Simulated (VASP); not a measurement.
# Ti₃Sn: convergence, self-consistent run

Ti₃Sn, P1 (no. 1), 32 atoms in the cell. PBEsol; PAW potentials Sn_d, Ti_sv (PBE set). VASP 6.6.1.

Wanted: energy within 2 meV/atom; forces within 0.01 eV/Å.

What the run is for: forces in a large cell; Accuracy asked: standard; Cell repeated: 2 × 2 × 2.

POSCAR:
```
Ti3Sn
1.0
    8.3138577800      0.0000000000      0.0000000000
    0.0000000000      8.3138577800      0.0000000000
    0.0000000000      0.0000000000      8.3138577800
Sn Ti
8 24
Direct
   -0.0054170000      0.0011350000      0.0014680000
   -0.0016350000     -0.0014090000      0.4962830000
    0.0007030000      0.4933060000      0.0015680000
    0.0023100000      0.4984890000      0.4933920000
    0.4933630000     -0.0018330000     -0.0043520000
    0.4969140000      0.0028240000      0.4990820000
    0.5030610000      0.5007710000      0.0023920000
    0.5008490000      0.4969540000      0.5007370000
    0.0018960000      0.2488970000      0.2529560000
   -0.0034130000      0.2473710000      0.7487740000
    0.0011450000      0.7519860000      0.2433800000
   -0.0038910000      0.7454150000      0.7567250000
    0.4973630000      0.2476630000      0.2503180000
    0.4965660000      0.2541130000      0.7508260000
    0.4982490000      0.7497180000      0.2505690000
[... 4 lines left out ...]
    0.2519050000      0.5051740000      0.7464830000
    0.7568310000     -0.0039830000      0.2487960000
    0.7478900000     -0.0009140000      0.7483670000
    0.7549690000      0.4983540000      0.2516570000
    0.7524420000      0.4999650000      0.7527230000
    0.2453380000      0.2471920000      0.0010640000
    0.2468420000      0.2505090000      0.5017050000
    0.2472530000      0.7533080000     -0.0036250000
    0.2496400000      0.7498180000      0.5015260000
    0.7427590000      0.2504230000      0.0018720000
    0.7514980000      0.2512160000      0.4985620000
    0.7523490000      0.7454630000      0.0029590000
    0.7457540000      0.7581120000      0.5050260000
```

The series start from Plane-wave cutoff (eV): 320; Projection operators (LREAL): Auto, ROPT -0.00025; Precision mode (PREC): Normal; Parallel layout: defaults; Program: vasp_std; Electronic algorithm: ALGO=Normal; Data layout and linear algebra: defaults. Each series keeps the choices made before it, and each single choice may use up half of a tolerance.

## Plane-wave cutoff (eV)

| Plane-wave cutoff (eV) | Energy less reference (meV/atom) | Forces, largest deviation (eV/Å) | SCF iterations | Time (s) |
|---|---|---|---|---|
| 250 | 3.1 | 0.027 | 24 | 13 |
| 280 | 5.5 | 0.010 | 25 | 19 |
| 320 | 3.3 | 0.011 | 25 | 28 |
| 360 | 3.8 | 0.012 | 25 | 23 |
| 440 (reference) | 0.0 | 0.000 | 26 | 34 |

Chosen: 440; the next looser run is off by more than half of the tolerance, so convergence isn't shown beyond this value.

## Projection operators (LREAL)

| Projection operators (LREAL) | Energy less reference (meV/atom) | Forces, largest deviation (eV/Å) | SCF iterations | Time (s) |
|---|---|---|---|---|
| Auto, ROPT -0.005 | -3.4 | 0.221 | 26 | 29 |
| Auto, ROPT -0.002 | -1.3 | 0.090 | 26 | 29 |
| Auto, ROPT -0.001 | 0.9 | 0.089 | 26 | 28 |
| Auto, ROPT -0.0005 | -0.9 | 0.010 | 26 | 30 |
| Auto, ROPT -0.00025 | 0.1 | 0.003 | 26 | 34 |
| Auto, ROPT -0.0001 | 0.1 | 0.000 | 26 | 34 |
| False (reference) | 0.0 | 0.000 | 26 | 43 |

Chosen: Auto, ROPT -0.00025, the loosest value from which every tighter one stays within half of the tolerance.

## Precision mode (PREC)

| Precision mode (PREC) | Energy less reference (meV/atom) | Forces, largest deviation (eV/Å) | SCF iterations | Time (s) |
|---|---|---|---|---|
| SingleN | 0.0 | 0.011 | 26 | 31 |
| Normal | 0.0 | 0.007 | 26 | 34 |
| Accurate (reference) | 0.0 | 0.000 | 26 | 50 |

Chosen: Accurate; the one before it in the list is off by more than half of the tolerance.

## Parallel layout

| Parallel layout | Energy less reference (meV/atom) | Forces, largest deviation (eV/Å) | SCF iterations | Time (s) |
|---|---|---|---|---|
| defaults | 0.0 | 0.000 | 26 | 50 |
| NCORE=2 | 0.0 | 0.000 | 26 | 45 |
| NCORE=4 | 0.0 | 0.000 | 26 | 41 |
| NCORE=8 | 0.0 | 0.000 | 26 | 42 |
| NPAR=2 | 0.0 | 0.000 | 26 | 40 |

Chosen: defaults; no other choice that stays within half of the tolerance saves 30 % of the time.

## Program

| Program | Energy less reference (meV/atom) | Forces, largest deviation (eV/Å) | SCF iterations | Time (s) |
|---|---|---|---|---|
| vasp_std | 0.0 | 0.000 | 26 | 50 |
| vasp_gam | 0.0 | 0.000 | 26 | 42 |

Chosen: vasp_std.

## Electronic algorithm

| Electronic algorithm | Energy less reference (meV/atom) | Forces, largest deviation (eV/Å) | SCF iterations | Time (s) |
|---|---|---|---|---|
| ALGO=Normal | 0.0 | 0.000 | 26 | 50 |
| ALGO=Fast | no result | no result | 120 | 208 |
| ALGO=VeryFast | no result | no result | 120 | 210 |
| ALGO=All ISEARCH=1 | 0.0 | 0.002 | 63 | 97 |

Chosen: ALGO=Normal.

## Data layout and linear algebra

| Data layout and linear algebra | Energy less reference (meV/atom) | Forces, largest deviation (eV/Å) | SCF iterations | Time (s) |
|---|---|---|---|---|
| defaults | 0.0 | 0.000 | 26 | 50 |
| LPLANE=False | 0.0 | 0.000 | 26 | 49 |
| LSCALAPACK=False | 0.0 | 0.000 | 26 | 51 |
| LSCALU=True | 0.0 | 0.000 | 26 | 50 |

Chosen: defaults.

## All choices together

| Input | Energy less reference (meV/atom) | Forces, largest deviation (eV/Å) | Time (s) |
|---|---|---|---|
| the program's defaults (naive) | 0.8 | 0.052 | 15 |
| chosen settings | 0.1 | 0.005 | 50 |
| reference settings throughout | 0.0 | 0.000 | 51 |

The chosen settings stay within the tolerance of the reference run, but the reference itself isn't shown to be converged in: Plane-wave cutoff (eV).

## The input

INCAR:
```
SYSTEM = Ti3Sn
ALGO = Normal ; EDIFF = 1E-6
ENCUT = 440 ; GGA = PS
GGA_COMPAT = .False. ; ISIF = 2
ISMEAR = 1 ; ISYM = 0
LASPH = .True. ; LCHARG = .False.
LREAL = Auto ; LWAVE = .False.
NELM = 120 ; PREC = Accurate
ROPT = -0.00025 -0.00025 ; SIGMA = 0.1
```

KPOINTS:
```
k-points
0
Gamma
  1 1 1
```

Commands:
```
cat potpaw_PBE.64/Sn_d/POTCAR potpaw_PBE.64/Ti_sv/POTCAR > POTCAR
mpirun -np 8 vasp_std > vasp.out
```

Limits: Only the k mesh 1 × 1 × 1 was run, so its error is untested.

The chosen input took VASP 6.6.1 50 s on 8 cores (Intel Xeon Platinum 8488C (Sapphire Rapids)), a shared host.

## An input that fails: Gamma-only program on a mesh of k points

VASP's message: You are using the Gamma-point-only version with more than one k-point or some other non-Gamma k-point.

k mesh: 1 × 1 × 1 becomes 2 × 2 × 2.

Changes against the starting input:
```
- NELM = 120
+ NELM = 75
- vasp_std
+ vasp_gam
(KPOINTS)
-k-points
+Automatic mesh
-  1 1 1
+  2 2 2
+  0 0 0
```
